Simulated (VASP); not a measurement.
# Lattice vibrations of ZnCu

Aim: the phonon dispersion and thermal properties of ZnCu. The start is a cell from a database of measured crystal structures.

Method: PBEsol; plane waves and PAW (Zn, Cu), in VASP 6.6.1.

## 1. Set-up

It takes space group Pm-3m (No. 221, cubic). The conventional cell has a = 2.945 Å, b = 2.945 Å, c = 2.945 Å, α = 90.00°, β = 90.00°, γ = 90.00°. Zn has 8 Cu at 2.55 Å nearest. Nearest to Cu lie 8 Zn at 2.55 Å. Farther neighbours are not listed.

Structure file:

```cif
data_structure
_symmetry_space_group_name_H-M 'Pm-3m'
_symmetry_Int_Tables_number 221
_cell_length_a 2.9450
_cell_length_b 2.9450
_cell_length_c 2.9450
_cell_angle_alpha 90.000
_cell_angle_beta 90.000
_cell_angle_gamma 90.000
_cell_volume 25.54
loop_
_atom_site_label
_atom_site_type_symbol
_atom_site_symmetry_multiplicity
_atom_site_Wyckoff_symbol
_atom_site_fract_x
_atom_site_fract_y
_atom_site_fract_z
_atom_site_occupancy
Zn1 Zn 1 b 0.50000 0.50000 0.50000 1
Cu1 Cu 1 a 0.00000 0.00000 0.00000 1
```

## 2. Relax the host

First cell and atoms are relaxed at a raised cutoff, so that later runs start from this functional's own cell.

Contents of INCAR:

```
SYSTEM = ZnCu
PREC = Accurate
ENCUT = 390
EDIFF = 1E-06
NELM = 120
ISMEAR = 1
SIGMA = 0.15
LREAL = .FALSE.
ALGO = Normal
GGA = PS
NBANDS = 17
LASPH = .TRUE.
LORBIT = 11
LWAVE = .FALSE.
LCHARG = .FALSE.
KPAR = 4
IBRION = 2
NSW = 40
ISIF = 3
EDIFFG = -0.02
POTIM = 0.4
```

Contents of POSCAR:

```
ZnCu
1.0
    2.9450000000      0.0000000000      0.0000000000
    0.0000000000      2.9450000000      0.0000000000
    0.0000000000      0.0000000000      2.9450000000
Zn Cu
1 1
Direct
    0.5000000000      0.5000000000      0.5000000000
    0.0000000000      0.0000000000      0.0000000000
```

Contents of KPOINTS:

```
Automatic mesh
0
Gamma
11 11 11
0 0 0
```

Potentials, in the order of the species: Zn and Cu (PBE family, release 64).

Started as:

```
> mpirun -np 4 vasp_std
```

Output:

```text
[banner, memory and clock lines left out]
running    4 mpi-ranks, on    1 nodes
 distrk:  each k-point on    1 cores,    4 groups
 distr:  one band on    1 cores,    1 groups

 POSCAR found type information on POSCAR ZnCu
 POSCAR found :  2 types and       2 ions
|                                                                             |
|               ----> ADVICE to this user running VASP <----                  |
|                                                                             |
|     You enforced a specific xc type in the INCAR file but a different       |
|     [... a line on the potential file left out ...]
|     I HOPE YOU KNOW WHAT YOU ARE DOING!                                     |
|                                                                             |

 LDA part: xc-table for (Slater+PW92), standard interpolation
 POSCAR, INCAR and KPOINTS ok, starting setup
 FFT: planning ... GRIDC
 FFT: planning ... GRID_SOFT
 FFT: planning ... GRID
 WAVECAR not read
 entering main loop
       N       E                     dE             d eps       ncg     rms          rms(c)
DAV:   1     0.975165559081E+02    0.97517E+02   -0.96090E+03  2048   0.184E+03
DAV:   2    -0.439864828445E+01   -0.10192E+03   -0.98340E+02  1905   0.274E+02
DAV:   3    -0.738036823671E+01   -0.29817E+01   -0.29695E+01  2222   0.627E+01
DAV:   4    -0.740101650361E+01   -0.20648E-01   -0.20644E-01  2243   0.468E+00
DAV:   5    -0.740132881039E+01   -0.31231E-03   -0.31230E-03  2306   0.592E-01    0.103E+01
DAV:   6    -0.723820343272E+01    0.16313E+00   -0.18715E+01  1988   0.105E+02    0.667E+00
DAV:   7    -0.609867985620E+01    0.11395E+01   -0.39717E+00  2023   0.110E+02    0.220E+00
DAV:   8    -0.609888218557E+01   -0.20233E-03   -0.19097E-01  2551   0.602E+00    0.124E+00
DAV:   9    -0.608906733746E+01    0.98148E-02   -0.12976E-02  2244   0.252E+00    0.713E-02
DAV:  10    -0.608903597049E+01    0.31367E-04   -0.75393E-04  2950   0.578E-01    0.497E-02
DAV:  11    -0.608902665661E+01    0.93139E-05   -0.92922E-05  2297   0.290E-01    0.110E-02
DAV:  12    -0.608902607793E+01    0.57869E-06   -0.67652E-06  2252   0.558E-02
   1 F= -.60890261E+01 E0= -.60888911E+01  d E =-.608903E+01
 curvature:   0.00 expect dE= 0.000E+00 dE for cont linesearch  0.000E+00
 trial: gam= 0.00000 g(F)=  0.000E+00 g(S)=  0.368E-01 ort = 0.000E+00 (trialstep = 0.100E+01)
 search vector abs. value=  0.368E-01
 bond charge predicted
       N       E                     dE             d eps       ncg     rms          rms(c)
DAV:   1    -0.705021401200E+01   -0.96119E+00   -0.10519E+01  1948   0.712E+01    0.783E+00
DAV:   2    -0.652286214276E+01    0.52735E+00   -0.73969E+00  1968   0.687E+01    0.383E+00
DAV:   3    -0.614548013646E+01    0.37738E+00   -0.17049E+00  1957   0.493E+01    0.168E+00
DAV:   4    -0.611575598170E+01    0.29724E-01   -0.82198E-02  2793   0.673E+00    0.752E-01
DAV:   5    -0.610449423140E+01    0.11262E-01   -0.44001E-03  3089   0.134E+00    0.641E-02
DAV:   6    -0.610451625071E+01   -0.22019E-04   -0.48709E-04  2709   0.379E-01    0.382E-02
DAV:   7    -0.610451106875E+01    0.51820E-05   -0.44520E-05  2801   0.202E-01    0.619E-03
DAV:   8    -0.610451119395E+01   -0.12520E-06   -0.18249E-06  1291   0.462E-02
   2 F= -.61045112E+01 E0= -.61044816E+01  d E =-.154851E-01
 trial-energy change:   -0.015485  1 .order   -0.014780   -0.036805    0.007245
 step:   0.8479(harm=  0.8355)  dis= 0.00000  next Energy=    -6.105060 (dE=-0.160E-01)
 bond charge predicted
       N       E                     dE             d eps       ncg     rms          rms(c)
DAV:   1    -0.612603491689E+01   -0.21524E-01   -0.25036E-01  1950   0.115E+01    0.112E+00
DAV:   2    -0.611243024427E+01    0.13605E-01   -0.13817E-01  1966   0.929E+00    0.517E-01
DAV:   3    -0.610631678513E+01    0.61135E-02   -0.35852E-02  1952   0.561E+00    0.303E-01
DAV:   4    -0.610531821063E+01    0.99857E-03   -0.19463E-03  2670   0.128E+00    0.118E-01
DAV:   5    -0.610503864106E+01    0.27957E-03   -0.18213E-04  3008   0.222E-01    0.775E-03
DAV:   6    -0.610503930072E+01   -0.65966E-06   -0.10682E-05  2617   0.584E-02    0.358E-03
DAV:   7    -0.610504028223E+01   -0.98151E-06   -0.16091E-07  1024   0.122E-02
   3 F= -.61050403E+01 E0= -.61049997E+01  d E =-.160142E-01
 curvature:  -0.42 expect dE=-0.277E-06 dE for cont linesearch -0.277E-06
 trial: gam=-0.00424 g(F)=  0.388E-65 g(S)=  0.667E-06 ort = 0.157E-03 (trialstep = 0.970E+00)
 search vector abs. value=  0.112E-09
 reached required accuracy - stopping structural energy minimisation
```

The job ended after 14 s (4 MPI ranks of Intel Xeon Platinum 8488C (Sapphire Rapids), shared host; peak memory 0.57 GiB).

Lines that name or quote the potential files are left out of all logs, and their timing lines are given in words.

From OUTCAR (step 2):

```text
ion  position               nearest neighbor table
   1  0.500  0.500  0.500-   2 2.55   2 2.55   2 2.55   2 2.55   2 2.55   2 2.55   2 2.55   2 2.55

  LATTYP: Found a simple cubic cell.
 ALAT       =     2.9450000000

 Subroutine GETGRP returns: Found 48 space group operations
 (whereof 48 operations were pure point group operations)

The static configuration has the point symmetry O_h .

 Found     56 irreducible k-points:

   k-points           NKPTS =     56   k-points in BZ     NKDIM =     56   number of bands    NBANDS=     17

   dimension x,y,z NGX =    20 NGY =   20 NGZ =   20
   dimension x,y,z NGXF=    40 NGYF=   40 NGZF=   40

   ENCUT  =  390.0 eV  28.66 Ry    5.35 a.u.   4.74  4.74  4.74*2*pi/ulx,y,z

   NELECT =      23.0000    total number of electrons

 k-points in reciprocal lattice and weights: Automatic mesh
   0.00000000  0.00000000  0.00000000       0.001
   0.09090909  0.00000000  0.00000000       0.005
   0.18181818  0.00000000  0.00000000       0.005
   0.27272727  0.00000000  0.00000000       0.005
   0.36363636  0.00000000  0.00000000       0.005
   0.45454545  0.00000000  0.00000000       0.005
   0.09090909  0.09090909  0.00000000       0.009
   0.18181818  0.09090909  0.00000000       0.018
   0.27272727  0.09090909  0.00000000       0.018
[...]
0.45454545  0.45454545  0.36363636       0.018
   0.45454545  0.45454545  0.45454545       0.006

 average (electrostatic) potential at core
       1 -33.7508       2 -65.7623

 E-fermi :   5.6547

 k-point     1 :       0.0000    0.0000    0.0000
  band No.  band energies     occupation
    ...
      7       2.0605      2.00000
      8       2.0605      2.00000
      9       2.9452      2.00000
     10       2.9452      2.00000
     11       2.9452      2.00000
     12      12.0769      0.00000
     13      12.0769      0.00000
     14      12.0769      0.00000
     15      17.2590      0.00000
     16      17.2590      0.00000
    ...

 k-point     2 :       0.0909    0.0000    0.0000
  band No.  band energies     occupation
    ...
      7       2.0495      2.00000
      8       2.0746      2.00000
      9       2.8912      2.00000
     10       2.8912      2.00000
     11       2.9386      2.00000
     12      10.7440      0.00000
     13      12.3140      0.00000
     14      12.3140      0.00000
     15      17.3386      0.00000
     16      17.9294      0.00000
    ...

 k-point     3 :       0.1818    0.0000    0.0000
  band No.  band energies     occupation
    ...
      7       2.0194      2.00000
      8       2.0973      2.00000
      9       2.7529      2.00000
     10       2.7529      2.00000
     11       2.9205      2.00000
     12       8.4251     -0.00000
     13      12.9988      0.00000
     14      12.9988      0.00000
     15      17.5809      0.00000
     16      18.3144      0.00000
    ...

  Total       -0.0033932     -0.0033932     -0.0033932     -0.0000000     -0.0000000     -0.0000000
  in kB       -0.2213974     -0.2213974     -0.2213974     -0.0000000     -0.0000000     -0.0000000
  external PRESSURE =      -0.2213974 kB  Pullay stress =       0.0000000 kB

  energy-cutoff  :      390.00
  volume of cell :       24.56
      direct lattice vectors                 reciprocal lattice vectors
     2.906578754  0.000000000  0.000000000     0.344047103  0.000000000  0.000000000
    -0.000000000  2.906578754  0.000000000    -0.000000000  0.344047103  0.000000000
    -0.000000000 -0.000000000  2.906578754    -0.000000000 -0.000000000  0.344047103

 POSITION                                       TOTAL-FORCE (eV/Angst)
 -----------------------------------------------------------------------------------
      1.45329      1.45329      1.45329        -0.000000      0.000000      0.000000
      0.00000      0.00000      0.00000         0.000000     -0.000000      0.000000
 -----------------------------------------------------------------------------------
    total drift:                               -0.000000      0.000000     -0.000000

  FREE ENERGIE OF THE ION-ELECTRON SYSTEM (eV)
  ---------------------------------------------------
  free  energy   TOTEN  =        -6.1050402822 eV

  energy  without entropy=       -6.1049185631  energy(sigma->0) =       -6.10499971

 reached required accuracy - stopping structural energy minimisation

 total charge
# of ion       s       p       d       tot
------------------------------------------
    1        0.592   0.561   9.738  10.891
    2        0.440   0.414   9.177  10.030
--------------------------------------------------
tot          1.031   0.975  18.915  20.921

[... 3 further parts left out ...]
```

CONTCAR:

```
ZnCu
   1.00000000000000
     2.9065787538882999    0.0000000000000000    0.0000000000000000
    -0.0000000000000000    2.9065787538882999    0.0000000000000000
    -0.0000000000000000   -0.0000000000000000    2.9065787538882999
  Zn              Cu
     1     1
Direct
     0.5000000000000000    0.5000000000000000    0.5000000000000000
     0.0000000000000000    0.0000000000000000    0.0000000000000000
```

This run has no spin polarisation. Its electron count is odd, so without a moment it is a metal by construction. The PAW data sets were made with PBE, which is usual practice but a small mismatch for other functionals. The run keeps the 48 symmetry operations of its start, so it cannot find a distortion of lower symmetry.

Relaxation path:

| step | energy less that of the first step (eV) | largest force (eV/Å) | pressure (GPa) | volume (Å³) |
| --- | --- | --- | --- | --- |
| 1 | 0.0000 | 0.0000 | -5.00 | 25.54 |
| 2 | -0.0155 | 0.0000 | 1.03 | 24.38 |
| 3 | -0.0160 | 0.0000 | -0.02 | 24.56 |

| conventional cell, symmetrised | before | after | change |
| --- | --- | --- | --- |
| a (Å) | 2.945 | 2.907 | -1.3 % |
| b (Å) | 2.945 | 2.907 | -1.3 % |
| c (Å) | 2.945 | 2.907 | -1.3 % |
| volume (Å³/atom) | 12.77 | 12.28 | -3.9 % |

Final coordinates:

```
Zn Cu
1.0
     2.90658    0.00000    0.00000
     0.00000    2.90658    0.00000
     0.00000    0.00000    2.90658
Zn Cu
1 1
Direct
  0.50000 0.50000 0.50000
  0.00000 0.00000 0.00000
```

Numbers from this step:

```yaml
electronic_steps: 27
electrons: 23
free_energy_toten: -6.105 eV
fermi_energy: 5.655 eV
pressure: -0.02214 GPa
metallic: yes
```

The run ended after 3 ionic steps, 0.016 eV below its first step, once forces and stress met EDIFFG = -0.02.

(Continued in part 2 of 3.)

[Lines on the potential files, build, host, timing and source positions are cut from VASP's logs without a mark.]

[Logs are printed without paths, hosts, clocks, repeated set-up lines and the standing remarks that a program may print on its own settings, such as how far it seeks lower states.]

[Hosts, paths, dates, database ids (printed as entryN), source tags and the programs' standing remarks are cut or masked in the printed files.]

[Runs that stopped without an error message from VASP are left out.]
